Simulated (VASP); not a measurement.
# CaMg (Pmma) in VASP: a series of runs

The runs below take CaMg through single point, with PBEsol.

All numbers are computed with VASP 6.6.1; they aren't measurements. Logs are shortened: lines on timing, memory, paths and dates and some standing lists are left out, and cuts for length are marked.

### Step 1. The cell of the first run

It takes space group Pmma (No. 51, orthorhombic). The conventional cell has a = 5.567 Å, b = 3.824 Å, c = 5.588 Å, α = 90.00°, β = 90.00°, γ = 90.00°. Ca (site symmetry mm2) has 8 Mg at 3.37 to 3.40 Å and 6 Ca at 3.82 to 3.98 Å within 4.4 Å. Mg (site symmetry mm2) has 8 Ca at 3.37 to 3.40 Å and 6 Mg at 3.82 to 4.01 Å within 4.4 Å.

### Step 2. Single point, PBEsol

The input, INCAR:

```
PREC     = Accurate       # precision mode
ENCUT    = 520            # plane-wave cutoff, eV
EDIFF    = 1E-6           # SCF threshold, eV
ISMEAR   = 1              # smearing method
SIGMA    = 0.1            # smearing width, eV
LREAL    = F              # projectors in reciprocal space
LASPH    = T              # aspherical terms in the spheres
NELM     = 100            # most SCF steps
ALGO     = Normal         # electronic algorithm
ISIF     = 2              # what is computed and relaxed
LWAVE    = F              # write WAVECAR
LCHARG   = T              # write CHGCAR
GGA      = PS             # functional
LELF     = T              # ELF
LVHAR    = T            
NBANDS   = 20             # bands
```

The input, KPOINTS:

```
regular mesh
0
Gamma
  4 6 4
```

The input, POSCAR:

```
CaMg
1.0
    5.5665855230      0.0000000000      0.0000000000
    0.0000000000      3.8237699732      0.0000000000
    0.0000000000      0.0000000000      5.5878390116
Ca Mg
2 2
Direct
    0.7500000000      0.5000000000      0.7454300000
    0.2500000000      0.5000000000      0.2545700000
    0.7500000000      0.0000000000      0.2422900000
    0.2500000000      0.0000000000      0.7577100000
```

Potentials or basis: VASP PAW PBE potentials, release 64 (Ca_sv, Mg).

Launch:

```sh
$ cat potpaw_PBE.64/Ca_sv/POTCAR potpaw_PBE.64/Mg/POTCAR > POTCAR
$ mpirun -np 1 vasp_std > vasp.out
```

OUTCAR:

```text
PREC = Accurate
   ENCUT = 520
   EDIFF = 1E-6
   ISMEAR = 1
   LREAL = F
   LASPH = T
   NELM = 100
   ISIF = 2
   GGA = PS

 ion  position               nearest neighbor table
   1  0.750  0.500  0.745-   3 3.37   3 3.37   4 3.38   4 3.38   4 3.38   4 3.38   3 3.40   3 3.40

   2  0.250  0.500  0.255-   4 3.37   4 3.37   3 3.38   3 3.38   3 3.38   3 3.38   4 3.40   4 3.40

   3  0.750  0.000  0.242-   1 3.37   1 3.37   2 3.38   2 3.38   2 3.38   2 3.38   1 3.40   1 3.40

   4  0.250  0.000  0.758-   2 3.37   2 3.37   1 3.38   1 3.38   1 3.38   1 3.38   2 3.40   2 3.40

  LATTYP: Found a simple orthorhombic cell.
 ALAT       =     3.8237699732
 B/A-ratio  =     1.4557846215
 C/A-ratio  =     1.4613428765

  Lattice vectors:

 A1 = (   0.0000000000,  -3.8237699732,   0.0000000000)
 A2 = (   5.5665855230,   0.0000000000,   0.0000000000)
 A3 = (   0.0000000000,   0.0000000000,   5.5878390116)

Analysis of symmetry for initial positions (statically):
=====================================================================
 Subroutine PRICEL returns:
 Original cell was already a primitive cell.

 Routine SETGRP: Setting up the symmetry group for a
 simple orthorhombic supercell.

 Subroutine GETGRP returns: Found  8 space group operations
 (whereof  4 operations were pure point group operations)
 out of a pool of  8 trial point group operations.

The static configuration has the point symmetry C_2h.
 The point group associated with its full space group is D_2h.

Analysis of symmetry for dynamics (positions and initial velocities):
=====================================================================
 Subroutine PRICEL returns:
 Original cell was already a primitive cell.

 Routine SETGRP: Setting up the symmetry group for a
 simple orthorhombic supercell.

 Subroutine GETGRP returns: Found  8 space group operations
 (whereof  4 operations were pure point group operations)
 out of a pool of  8 trial point group operations.

The dynamic configuration has the point symmetry C_2h.
 The point group associated with its full space group is D_2h.

 Subroutine INISYM returns: Found  8 space group operations
 (whereof  4 operations are pure point group operations),
 and found     1 'primitive' translations

----------------------------------------------------------------------------------------

                                     Primitive cell

  volume of cell :     118.9391

  direct lattice vectors                    reciprocal lattice vectors
     5.566585523  0.000000000  0.000000000     0.179643337  0.000000000  0.000000000
     0.000000000  3.823769973  0.000000000     0.000000000  0.261522008  0.000000000
     0.000000000  0.000000000  5.587839012     0.000000000  0.000000000  0.178960059

  length of vectors
     5.566585523  3.823769973  5.587839012     0.179643337  0.261522008  0.178960059

  position of ions in fractional coordinates (direct lattice)
     0.750000000  0.500000000  0.745430000
     0.250000000  0.500000000  0.254570000
     0.750000000  0.000000000  0.242290000
     0.250000000  0.000000000  0.757710000

  ion indices of the primitive-cell ions
   primitive index   ion index
                 1           1
                 2           2
                 3           3
                 4           4

----------------------------------------------------------------------------------------

 KPOINTS: regular mesh

Automatic generation of k-mesh.
 Grid dimensions read from file:
 generate k-points for:    4    6    4

 Generating k-lattice:

  Cartesian coordinates                     Fractional coordinates (reciprocal lattice)
     0.044910834  0.000000000  0.000000000     0.250000000  0.000000000  0.000000000
     0.000000000  0.043587001  0.000000000     0.000000000  0.166666667  0.000000000
     0.000000000  0.000000000  0.044740015     0.000000000  0.000000000  0.250000000

  Length of vectors
     0.044910834  0.043587001  0.044740015

  Shift w.r.t. Gamma in fractional coordinates (k-lattice)
     0.000000000  0.000000000  0.000000000

 Subroutine IBZKPT returns following result:
 ===========================================

 Found     36 irreducible k-points:

 Following reciprocal coordinates:
            Coordinates               Weight
  0.000000  0.000000  0.000000      1.000000
  0.250000  0.000000  0.000000      2.000000
  0.500000  0.000000  0.000000      1.000000
  0.000000  0.166667  0.000000      2.000000
  0.250000  0.166667  0.000000      4.000000
  0.500000  0.166667  0.000000      2.000000
[... 16 lines left out ...]
  0.250000  0.500000  0.250000      4.000000
  0.500000  0.500000  0.250000      2.000000
 [... further k-points ...]
   k-points           NKPTS =     36   k-points in BZ     NKDIM =     36   number of bands    NBANDS=     20
   number of dos      NEDOS =    301   number of ions     NIONS =      4
   total plane-waves  NPLWV =  49392
   dimension x,y,z NGX =    42 NGY =   28 NGZ =   42
   dimension x,y,z NGXF=    84 NGYF=   56 NGZF=   84
   ions per type =               2   2
   NGX,Y,Z   is equivalent  to a cutoff of  12.54, 12.17, 12.50 a.u.
   NGXF,Y,Z  is equivalent  to a cutoff of  25.09, 24.35, 24.99 a.u.
 SYSTEM =  unknown system
   PREC   = accura    normal or accurate (medium, high low for compatibility)
   ISTART =      0    job   : 0-new  1-cont  2-samecut
   ICHARG =      2    charge: 1-file 2-atom 10-const
   ISPIN  =      1    spin polarized calculation?
   LNONCOLLINEAR =      F non collinear calculations
   LSORBIT =      F    spin-orbit coupling
   LASPH  =      T    aspherical Exc in radial PAW
   ENCUT  =  520.0 eV  38.22 Ry    6.18 a.u.  10.35  7.11 10.39*2*pi/ulx,y,z
   NELM   =    100;   NELMIN=  2; NELMDL= -5     # of ELM steps
   EDIFF  = 0.1E-05   stopping-criterion for ELM
   LREAL  =      F    real-space projection
   EDIFFG = 0.1E-04   stopping-criterion for IOM
   NSW    =      0    number of steps for IOM
   IBRION =     -1    ionic relax: 0-MD 1-quasi-New 2-CG
   NFREE  =      0    steps in history (QN), initial steepest desc. (CG)
   ISIF   =      2    stress and relaxation
   ISYM   =      2    0-nonsym 1-usesym 2-fastsym
   POTIM  = 0.5000    time-step for ionic-motion
   TEBEG  =    0.0;   TEEND  =   0.0 temperature during run
   PSTRESS=    0.0 pullay stress
   NELECT =      24.0000    total number of electrons
   NUPDOWN=      -1.0000    fix difference up-down
   EMIN   =  10.00;   EMAX   =-10.00  energy-range for DOS
   EFERMI =   0.00;   METHOD = LEGACY
   ISMEAR =     1;   SIGMA  =   0.10  broadening in eV -4-tet -1-fermi 0-gaus
   EFERMI_NEDOS =   21; number of points for ismear=-14 and -15
   IALGO  =     38    algorithm
   IMIX   =      4    mixing-type and parameters
     AMIX     =   0.40;   BMIX     =  1.00
     AMIX_MAG =   1.60;   BMIX_MAG =  1.00
  volume/ion in A,a.u.               =      29.73       200.66
  Fermi-wavevector in a.u.,A,eV,Ry     =   0.960219  1.814551 12.544857  0.922021
  Thomas-Fermi vector in A             =   2.089484
   LORBIT       =      0    0 simple, 1 ext, 2 COOP (PROOUT), +10 PAW based schemes
   GGA     = PS    functional components
   LHFCALC =     F    Hartree Fock is set to
   AEXX    =    0.0000 exact exchange contribution
   IVDW    =     0    specifies the selected vdW correction
   LEPSILON=     F    determine dielectric tensor
   LRPA    =     F    only Hartree local field effects (RPA)
 non-spin polarized calculation
 Methfessel and Paxton  Order N= 1 SIGMA  =   0.10
  energy-cutoff  :      520.00
  volume of cell :      118.94
 maximum number of plane-waves:      3232
 NGX is ok and might be reduce to    42
   NGX = 21   NGY = 15   NGZ = 21

 number of electron      24.0000004 magnetization

 Free energy of the ion-electron system (eV)
  ---------------------------------------------------
  ext. energy  EPLUGINS =         0.00000000
  ---------------------------------------------------
  free energy    TOTEN  =        -8.03456509 eV

  energy without entropy =       -8.03286312  energy(sigma->0) =       -8.03399777

 E-fermi :   2.2888     XC(G=0):  -8.3895

 val. band max:        2.2848189518   @ k =   0.0000   0.3333   0.5000
 cond. band min:       2.2983189672   @ k =   0.0000   0.3333   0.2500
 fundamental gap:      0.0135000154
 Fermi energy:         2.2888455552

 k-point     1 :       0.0000    0.0000    0.0000
  band No.  band energies     occupation
      1     -38.8782      2.00000
      2     -38.8693      2.00000
      3     -20.0085      2.00000
      4     -20.0082      2.00000
      5     -19.9409      2.00000
      6     -19.9403      2.00000
[... 12 lines left out ...]
     19       6.3155      0.00000
     20       6.3219      0.00000

 k-point     2 :       0.2500    0.0000    0.0000
  band No.  band energies     occupation
      1     -38.8769      2.00000
      2     -38.8705      2.00000
      3     -19.9998      2.00000
      4     -19.9985      2.00000
      5     -19.9518      2.00000
      6     -19.9502      2.00000
[... 12 lines left out ...]
     19       5.7423      0.00000
     20       6.1711      0.00000

 k-point     3 :       0.5000    0.0000    0.0000
  band No.  band energies     occupation
      1     -38.8737      2.00000
      2     -38.8737      2.00000
      3     -19.9795      2.00000
      4     -19.9795      2.00000
      5     -19.9717      2.00000
      6     -19.9717      2.00000
[... 12 lines left out ...]
     19       5.8268      0.00000
     20       5.8268      0.00000

 k-point     4 :       0.0000    0.1667    0.0000
  band No.  band energies     occupation
      1     -38.8765      2.00000
      2     -38.8676      2.00000
      3     -20.0054      2.00000
      4     -20.0052      2.00000
      5     -19.9603      2.00000
      6     -19.9456      2.00000
[... 429 lines left out ...]
 k-point    23 :       0.2500    0.5000    0.2500
  band No.  band energies     occupation
      1     -38.8693      2.00000
      2     -38.8649      2.00000
      3     -20.0327      2.00000
      4     -20.0228      2.00000
      5     -20.0006      2.00000
      6     -19.9695      2.00000
[... 12 lines left out ...]
     19       5.1541      0.00000
     20       5.7027      0.00000

 k-point    24 :       0.5000    0.5000    0.2500
  band No.  band energies     occupation
      1     -38.8671      2.00000
      2     -38.8671      2.00000
      3     -20.0276      2.00000
      4     -20.0276      2.00000
      5     -19.9932      2.00000
      6     -19.9932      2.00000
[... 12 lines left out ...]
     19       5.1988      0.00000
     20       5.1988      0.00000

 [... further k-points ...]

------------------------ aborting loop because EDIFF is reached ----------------------------------------

  FORCE on cell =-STRESS in cart. coord.  units (eV):
  Direction    XX          YY          ZZ          XY          YZ          ZX
  --------------------------------------------------------------------------------------
  -------------------------------------------------------------------------------------
  Total        0.4415357      0.3031185      0.2486185      0.0000000      0.0000000      0.0000000
  in kB        5.9477389      4.0831793      3.3490332      0.0000000      0.0000000      0.0000000
  external PRESSURE =       4.4599838 kB  Pullay stress =       0.0000000 kB

 VOLUME and BASIS-vectors are now :
 -----------------------------------------------------------------------------
  energy-cutoff  :      520.00
  volume of cell :      118.94
      direct lattice vectors                 reciprocal lattice vectors
     5.566585523  0.000000000  0.000000000     0.179643337  0.000000000  0.000000000
     0.000000000  3.823769973  0.000000000     0.000000000  0.261522008  0.000000000
     0.000000000  0.000000000  5.587839012     0.000000000  0.000000000  0.178960059

 POSITION                                       TOTAL-FORCE (eV/Angst)
 -----------------------------------------------------------------------------------
      4.17494      1.91188      4.16534         0.000000     -0.000000     -0.007645
      1.39165      1.91188      1.42250         0.000000      0.000000      0.007645
      4.17494      0.00000      1.35388         0.000000     -0.000000      0.017102
      1.39165      0.00000      4.23396        -0.000000     -0.000000     -0.017102
 -----------------------------------------------------------------------------------
    total drift:                                0.000000      0.000000      0.000000

  FREE ENERGIE OF THE ION-ELECTRON SYSTEM (eV)
  ---------------------------------------------------
  free  energy   TOTEN  =        -8.0345650948 eV

  energy  without entropy=       -8.0328631203  energy(sigma->0) =       -8.03399777
```

It took 56 s on 1 thread of Intel Xeon Platinum 8259CL at 2.50GHz (Skylake/Cascade Lake), shared host; peak memory 0.25 GiB.

Results:

```yaml
Free_energy: -8.0346 eV
Pressure: 0.4 GPa
Largest_force: 0.017 eV/Å
Band_gap_on_the_k_mesh: zero (bands 12 and 13 overlap by 0.63 eV)
```

Forces in eV/Å, atoms in the order of the input:
```
Ca   0.000  0.000 -0.008
Ca   0.000  0.000  0.008
Mg   0.000  0.000  0.017
Mg   0.000  0.000 -0.017
```

Levels at points of the mesh, in eV from the Fermi level:
```
           k point  band 8  band 9  band 10  band 11  band 12  band 13  band 14  band 15  band 16  band 17
(0.00, 0.00, 0.00)  -22.21   -5.23    -1.95    -0.35    -0.33     0.28     0.99     1.05     3.10     3.10
(0.50, 0.00, 0.00)  -22.22   -3.96    -3.96     0.17     0.17     0.18     0.18     2.19     2.19     3.08
(0.00, 0.50, 0.00)  -22.22   -2.80    -2.40    -0.32    -0.31    -0.30     1.63     1.86     2.28     2.29
(0.50, 0.50, 0.00)  -22.25   -2.03    -2.03    -1.16    -1.16     0.63     0.63     2.12     2.12     2.40
(0.00, 0.00, 0.50)  -22.22   -4.00    -3.94     0.14     0.19     0.19     0.24     2.14     2.21     3.07
(0.50, 0.00, 0.50)  -22.22   -2.98    -2.98    -2.49    -2.49     1.79     1.79     2.28     2.28     2.59
(0.00, 0.50, 0.50)  -22.25   -2.08    -1.98    -1.19    -1.14     0.64     0.64     2.12     2.16     2.34
(0.50, 0.50, 0.50)  -22.21   -1.81    -1.81    -0.26    -0.26    -0.19    -0.19     0.40     0.40     2.86
```

Caveat: the PAW data sets were made with another functional, which shifts forces and pressure a little.

(Continued in part 2 of 2.)
